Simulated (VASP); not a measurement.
# Al3Tc (I4/mmm) in VASP: single point with r2SCAN+D4

Aim: the single point of Al3Tc with r2SCAN+D4.

Everything below comes from runs of VASP 6.6.1. Logs are shortened: lines on timing, memory, paths and dates and some standing lists are left out, and cuts for length are marked.

## (1) The cell of the first run

It takes space group I4/mmm (No. 139, tetragonal). Conventional cell: a = 3.814 Å, b = 3.814 Å, c = 7.934 Å, α = 90.00°, β = 90.00°, γ = 90.00°. Within 3.6 Å of Al (site symmetry -4m2) lie 8 Al at 2.70 to 2.75 Å and 4 Tc at 2.75 Å. Al (site symmetry 4/mmm) has 4 Tc at 2.70 Å and 8 Al at 2.75 Å within 3.6 Å. Within 3.6 Å of Tc (site symmetry 4/mmm) lie 12 Al at 2.70 to 2.75 Å.

## (2) Single point, r2SCAN+D4

Input file POSCAR:

```
Al3Tc
1.0
    4.7972258227      0.0000002608      0.0000003154
    1.7642640719      4.4610254290      0.0000003154
   -3.2807451246     -2.2305129655      2.6972020561
Al Tc
3 1
Direct
    0.7500000000      0.2500000000      0.5000000000
    0.2500000000      0.7500000000      0.5000000000
    0.5000000000      0.5000000000      0.0000000000
    0.0000000000      0.0000000000      0.0000000000
```

Input file INCAR.step1:

```
SYSTEM = Al3Tc
PREC     = Accurate       ! precision mode
ENCUT    = 550            ! plane-wave cutoff, eV
ISMEAR   = -1             ! smearing method
SIGMA    = 0.15           ! smearing width, eV
LREAL    = .False.        ! projectors in reciprocal space
LASPH    = .True.         ! aspherical terms in the spheres
NELM     = 120            ! most SCF steps
NBANDS   = 19             ! bands
GGA      = PE             ! functional
ALGO     = Normal         ! electronic algorithm
EDIFF    = 1E-5           ! SCF threshold, eV
LWAVE    = .True.         ! write WAVECAR
LCHARG   = .False.        ! write CHGCAR
GGA_COMPAT= .False.
```

Input file INCAR.step2:

```
SYSTEM = Al3Tc
PREC     = Accurate       ! precision mode
ENCUT    = 550            ! plane-wave cutoff, eV
EDIFF    = 1E-6           ! SCF threshold, eV
ISMEAR   = -1             ! smearing method
SIGMA    = 0.15           ! smearing width, eV
LREAL    = .False.        ! projectors in reciprocal space
LASPH    = .True.         ! aspherical terms in the spheres
NELM     = 120            ! most SCF steps
ALGO     = Normal         ! electronic algorithm
ISIF     = 2              ! what is computed and relaxed
LWAVE    = .False.        ! write WAVECAR
LCHARG   = .True.         ! write CHGCAR
METAGGA  = R2SCAN         ! meta-GGA
LMIXTAU  = .True.       
IVDW     = 13             ! dispersion correction
VDW_S6   = 1.0          
VDW_S8   = 0.6018749    
VDW_A1   = 0.51559235   
VDW_A2   = 5.77342911   
LELF     = .True.         ! ELF
LVHAR    = .True.       
NBANDS   = 19             ! bands
ISTART   = 1            
GGA_COMPAT= .False.
```

Input file KPOINTS:

```
Automatic mesh
0
Gamma
  8 8 8
  0 0 0
```

Potentials or basis: VASP PAW PBE potentials, release 64 (Al, Tc_pv).

On the command line:

```sh
$ cat potpaw_PBE.64/Al/POTCAR potpaw_PBE.64/Tc_pv/POTCAR > POTCAR
$ cp INCAR.step1 INCAR
$ mpirun -np 1 vasp_std > vasp.out
$ cp INCAR.step2 INCAR
$ mpirun -np 1 vasp_std > vasp.out
```

OUTCAR:

```text
SYSTEM = Al3Tc
   PREC = Accurate
   ENCUT = 550
   EDIFF = 1E-6
   ISMEAR = -1
   LREAL = .False.
   LASPH = .True.
   NELM = 120
   ISIF = 2
   METAGGA = R2SCAN
   IVDW = 13
   ISTART = 1

 ion  position               nearest neighbor table
   1  0.750  0.250  0.500-   2 2.70   2 2.70   2 2.70   2 2.70   4 2.75   3 2.75   3 2.75   4 2.75
                             3 2.75   4 2.75   4 2.75   3 2.75
   2  0.250  0.750  0.500-   1 2.70   1 2.70   1 2.70   1 2.70   3 2.75   4 2.75   4 2.75   3 2.75
                             3 2.75   4 2.75   3 2.75   4 2.75
   3  0.500  0.500  0.000-   4 2.70   4 2.70   4 2.70   4 2.70   1 2.75   2 2.75   2 2.75   1 2.75
                             1 2.75   2 2.75   1 2.75   2 2.75
   4  0.000  0.000  0.000-   3 2.70   3 2.70   3 2.70   3 2.70   2 2.75   1 2.75   1 2.75   2 2.75
                             1 2.75   2 2.75   2 2.75   1 2.75

  LATTYP: Found a body centered tetragonal cell.
 ALAT       =     3.8144201743
 C/A-ratio  =     2.0800931733

  Lattice vectors:

 A1 = (   4.7972258227,   0.0000002608,   0.0000003154)
 A2 = (   1.7642640719,   4.4610254290,   0.0000003154)
 A3 = (  -3.2807451246,  -2.2305129655,   2.6972020561)

Analysis of symmetry for initial positions (statically):
=====================================================================
 Subroutine PRICEL returns:
 Original cell was already a primitive cell.

 Routine SETGRP: Setting up the symmetry group for a
 body centered tetragonal supercell.

 Subroutine GETGRP returns: Found 16 space group operations
 (whereof 16 operations were pure point group operations)
 out of a pool of 16 trial point group operations.

The static configuration has the point symmetry D_4h.

Analysis of symmetry for dynamics (positions and initial velocities):
=====================================================================
 Subroutine PRICEL returns:
 Original cell was already a primitive cell.

 Routine SETGRP: Setting up the symmetry group for a
 body centered tetragonal supercell.

 Subroutine GETGRP returns: Found 16 space group operations
 (whereof 16 operations were pure point group operations)
 out of a pool of 16 trial point group operations.

The dynamic configuration has the point symmetry D_4h.

 Subroutine INISYM returns: Found 16 space group operations
 (whereof 16 operations are pure point group operations),
 and found     1 'primitive' translations

----------------------------------------------------------------------------------------

                                     Primitive cell

  volume of cell :      57.7216

  direct lattice vectors                    reciprocal lattice vectors
     4.797225823  0.000000261  0.000000315     0.208453802 -0.082440152  0.185377275
     1.764264072  4.461025429  0.000000315    -0.000000024  0.224163704  0.185377275
    -3.280745125 -2.230512965  2.697202056    -0.000000024 -0.000000017  0.370754531

  length of vectors
     4.797225823  4.797225823  4.797225823     0.290885030  0.290885030  0.370754531

  position of ions in fractional coordinates (direct lattice)
     0.750000000  0.250000000  0.500000000
     0.250000000  0.750000000  0.500000000
     0.500000000  0.500000000  1.000000000
     0.000000000  0.000000000  0.000000000

  ion indices of the primitive-cell ions
   primitive index   ion index
                 1           1
                 2           2
                 3           3
                 4           4

----------------------------------------------------------------------------------------

 KPOINTS: Automatic mesh

Automatic generation of k-mesh.
 Grid dimensions read from file:
 generate k-points for:    8    8    8

 Generating k-lattice:

  Cartesian coordinates                     Fractional coordinates (reciprocal lattice)
     0.026056725 -0.010305019  0.023172159     0.125000000  0.000000000 -0.000000000
    -0.000000003  0.028020463  0.023172159     0.000000000  0.125000000  0.000000000
    -0.000000003 -0.000000002  0.046344316    -0.000000000 -0.000000000  0.125000000

  Length of vectors
     0.036360629  0.036360629  0.046344316

  Shift w.r.t. Gamma in fractional coordinates (k-lattice)
     0.000000000  0.000000000  0.000000000

 Subroutine IBZKPT returns following result:
 ===========================================

 Found     59 irreducible k-points:

 Following reciprocal coordinates:
            Coordinates               Weight
  0.000000  0.000000  0.000000      1.000000
  0.125000  0.000000  0.000000      8.000000
  0.250000  0.000000  0.000000      8.000000
  0.375000  0.000000  0.000000      8.000000
  0.500000  0.000000  0.000000      4.000000
  0.125000  0.125000  0.000000      8.000000
[... 16 lines left out ...]
  0.250000  0.125000  0.125000     16.000000
  0.375000  0.125000  0.125000      8.000000
 [... further k-points ...]
   k-points           NKPTS =     59   k-points in BZ     NKDIM =     59   number of bands    NBANDS=     19
   number of dos      NEDOS =    301   number of ions     NIONS =      4
   total plane-waves  NPLWV =  64000
   dimension x,y,z NGX =    40 NGY =   40 NGZ =   40
   dimension x,y,z NGXF=    80 NGYF=   80 NGZF=   80
   ions per type =               3   1
   NGX,Y,Z   is equivalent  to a cutoff of  13.86, 13.86, 13.86 a.u.
   NGXF,Y,Z  is equivalent  to a cutoff of  27.72, 27.72, 27.72 a.u.
 SYSTEM =  Al3Tc
   PREC   = accura    normal or accurate (medium, high low for compatibility)
   ISTART =      1    job   : 0-new  1-cont  2-samecut
   ICHARG =      0    charge: 1-file 2-atom 10-const
   ISPIN  =      1    spin polarized calculation?
   LNONCOLLINEAR =      F non collinear calculations
   LSORBIT =      F    spin-orbit coupling
   LASPH  =      T    aspherical Exc in radial PAW
   ENCUT  =  550.0 eV  40.42 Ry    6.36 a.u.   9.17  9.17  9.17*2*pi/ulx,y,z
   NELM   =    120;   NELMIN=  2; NELMDL=  0     # of ELM steps
   EDIFF  = 0.1E-05   stopping-criterion for ELM
   LREAL  =      F    real-space projection
   EDIFFG = 0.1E-04   stopping-criterion for IOM
   NSW    =      0    number of steps for IOM
   IBRION =     -1    ionic relax: 0-MD 1-quasi-New 2-CG
   NFREE  =      0    steps in history (QN), initial steepest desc. (CG)
   ISIF   =      2    stress and relaxation
   ISYM   =      2    0-nonsym 1-usesym 2-fastsym
   POTIM  = 0.5000    time-step for ionic-motion
   TEBEG  =    0.0;   TEEND  =   0.0 temperature during run
   PSTRESS=    0.0 pullay stress
   NELECT =      22.0000    total number of electrons
   NUPDOWN=      -1.0000    fix difference up-down
   EMIN   =  10.00;   EMAX   =-10.00  energy-range for DOS
   EFERMI =   0.00;   METHOD = LEGACY
   ISMEAR =    -1;   SIGMA  =   0.15  broadening in eV -4-tet -1-fermi 0-gaus
   EFERMI_NEDOS =   21; number of points for ismear=-14 and -15
   IALGO  =     38    algorithm
   IMIX   =      4    mixing-type and parameters
     AMIX     =   0.40;   BMIX     =  1.00
     AMIX_MAG =   1.60;   BMIX_MAG =  1.00
  volume/ion in A,a.u.               =      14.43        97.38
  Fermi-wavevector in a.u.,A,eV,Ry     =   1.186960  2.243030 19.168911  1.408875
  Thomas-Fermi vector in A             =   2.323122
   LORBIT       =      0    0 simple, 1 ext, 2 COOP (PROOUT), +10 PAW based schemes
   METAGGA = R2SCAN    functional components
   LHFCALC =     F    Hartree Fock is set to
   AEXX    =    0.0000 exact exchange contribution
   IVDW    =    13    specifies the selected vdW correction
   LEPSILON=     F    determine dielectric tensor
   LRPA    =     F    only Hartree local field effects (RPA)
 non-spin polarized calculation
  energy-cutoff  :      550.00
  volume of cell :       57.72
 maximum number of plane-waves:      1711
 NGX is ok and might be reduce to    40
   NGX = 19   NGY = 19   NGZ = 19

 number of electron      22.0000001 magnetization

 Free energy of the ion-electron system (eV)
  ---------------------------------------------------
  ext. energy  EPLUGINS =         0.00000000
  ---------------------------------------------------
  free energy    TOTEN  =       -47.69001132 eV

  energy without entropy =      -47.48384554  energy(sigma->0) =      -47.58692843

 E-fermi :  10.2427     XC(G=0): -12.3146

 val. band max:       10.2372207599   @ k =  -0.3750   0.5000   0.2500
 cond. band min:      10.2663960770   @ k =   0.2500   0.1250   0.1250
 fundamental gap:      0.0291753171
 Fermi energy:        10.2427248488

 k-point     1 :       0.0000    0.0000    0.0000
  band No.  band energies     occupation
      1     -29.5515      2.00000
      2     -29.5143      2.00000
      3     -29.5143      2.00000
      4      -1.6767      2.00000
      5       6.1285      2.00000
      6       6.5058      2.00000
[... 11 lines left out ...]
     18      16.5897      0.00000
     19      17.6048      0.00000

 k-point     2 :       0.1250    0.0000    0.0000
  band No.  band energies     occupation
      1     -29.5515      2.00000
      2     -29.5185      2.00000
      3     -29.5140      2.00000
      4      -1.4559      2.00000
      5       5.6378      2.00000
      6       6.2711      2.00000
[... 11 lines left out ...]
     18      16.7404      0.00000
     19      17.3796      0.00000

 k-point     3 :       0.2500    0.0000    0.0000
  band No.  band energies     occupation
      1     -29.5514      2.00000
      2     -29.5286      2.00000
      3     -29.5135      2.00000
      4      -0.8073      2.00000
      5       4.4719      2.00000
      6       5.7551      2.00000
[... 11 lines left out ...]
     18      15.9549      0.00000
     19      17.2283      0.00000

 k-point     4 :       0.3750    0.0000    0.0000
  band No.  band energies     occupation
      1     -29.5514      2.00000
      2     -29.5386      2.00000
      3     -29.5129      2.00000
      4       0.2259      2.00000
      5       3.0575      2.00000
      6       5.2281      2.00000
[... 407 lines left out ...]
     18      17.6113      0.00000
     19      18.2326      0.00000

 k-point    23 :       0.2500    0.1250    0.1250
  band No.  band energies     occupation
      1     -29.5501      2.00000
      2     -29.5370      2.00000
      3     -29.5264      2.00000
      4       0.8460      2.00000
      5       3.5638      2.00000
      6       5.2321      2.00000
[... 11 lines left out ...]
     18      17.7674      0.00000
     19      19.3288      0.00000

 k-point    24 :       0.3750    0.1250    0.1250
  band No.  band energies     occupation
      1     -29.5500      2.00000
      2     -29.5410      2.00000
      3     -29.5260      2.00000
      4       1.9483      2.00000
      5       2.3073      2.00000
      6       5.4138      2.00000
[... 11 lines left out ...]
     18      18.1385      0.00000
     19      18.9845      0.00000

 [... further k-points ...]

------------------------ aborting loop because EDIFF is reached ----------------------------------------

  DFT-D4 for vdW energy calculation

  Edisp (eV):   -0.59154

  FORCE on cell =-STRESS in cart. coord.  units (eV):
  Direction    XX          YY          ZZ          XY          YZ          ZX
  --------------------------------------------------------------------------------------
  -------------------------------------------------------------------------------------
  Total      -0.28697    -0.48343    -0.65229     0.24837     0.00000     0.00000
  in kB      -7.96555   -13.41854   -18.10568     6.89407     0.00000     0.00000
  external pressure =      -13.16 kB  Pullay stress =        0.00 kB

 VOLUME and BASIS-vectors are now :
 -----------------------------------------------------------------------------
  energy-cutoff  :      550.00
  volume of cell :       57.72
      direct lattice vectors                 reciprocal lattice vectors
     4.797225823  0.000000261  0.000000315     0.208453802 -0.082440152  0.185377275
     1.764264072  4.461025429  0.000000315    -0.000000024  0.224163704  0.185377275
    -3.280745125 -2.230512965  2.697202056    -0.000000024 -0.000000017  0.370754531

 POSITION                                       TOTAL-FORCE (eV/Angst)
 -----------------------------------------------------------------------------------
      2.39861      0.00000      1.34860        -0.000000     -0.000000      0.000000
      0.88213      2.23051      1.34860         0.000000      0.000000     -0.000000
      3.28074      2.23051      0.00000         0.000000     -0.000000      0.000000
      0.00000      0.00000      0.00000         0.000000     -0.000000      0.000000
 -----------------------------------------------------------------------------------
    total drift:                               -0.000000      0.000000     -0.000000

  FREE ENERGIE OF THE ION-ELECTRON SYSTEM (eV)
  ---------------------------------------------------
  free  energy   TOTEN  =       -48.2815480390 eV

  energy  without entropy=      -48.0753822608  energy(sigma->0) =      -48.17846515
```

Run time: 6.4 min. Hardware: 1 thread of Intel Xeon (Emerald Rapids), shared host; peak memory 0.29 GiB.

Results:

| Quantity | Value |
| --- | --- |
| Free energy | -48.2815 eV |
| Pressure | -1.3 GPa |
| Band gap on the k mesh | zero (bands 11 and 12 overlap by 2.33 eV) |
| Dispersion energy per atom | -0.148 eV |

Levels at points of the mesh, in eV from the Fermi level:
```
           k point  band 7  band 8  band 9  band 10  band 11  band 12  band 13  band 14  band 15  band 16
(0.00, 0.00, 0.00)   -3.39   -3.39   -2.97    -1.44     1.08     1.08     1.64     2.40     3.54     3.54
(0.50, 0.00, 0.00)   -3.27   -3.26   -2.29    -1.83    -0.28     1.25     1.65     2.41     4.35     5.42
(0.50, 0.50, 0.00)   -4.95   -3.63   -3.58    -2.95    -0.18    -0.16     1.99     2.70     2.98     3.85
(0.50, 0.50, 0.50)   -2.21   -2.05   -2.05    -1.61    -1.61    -1.25     2.29     5.14     6.33     6.91
```

Caveat: the PAW data sets were made with another functional, which shifts forces and pressure a little.

The gap in the log of VASP goes by the Fermi energy; the results here count the filled bands.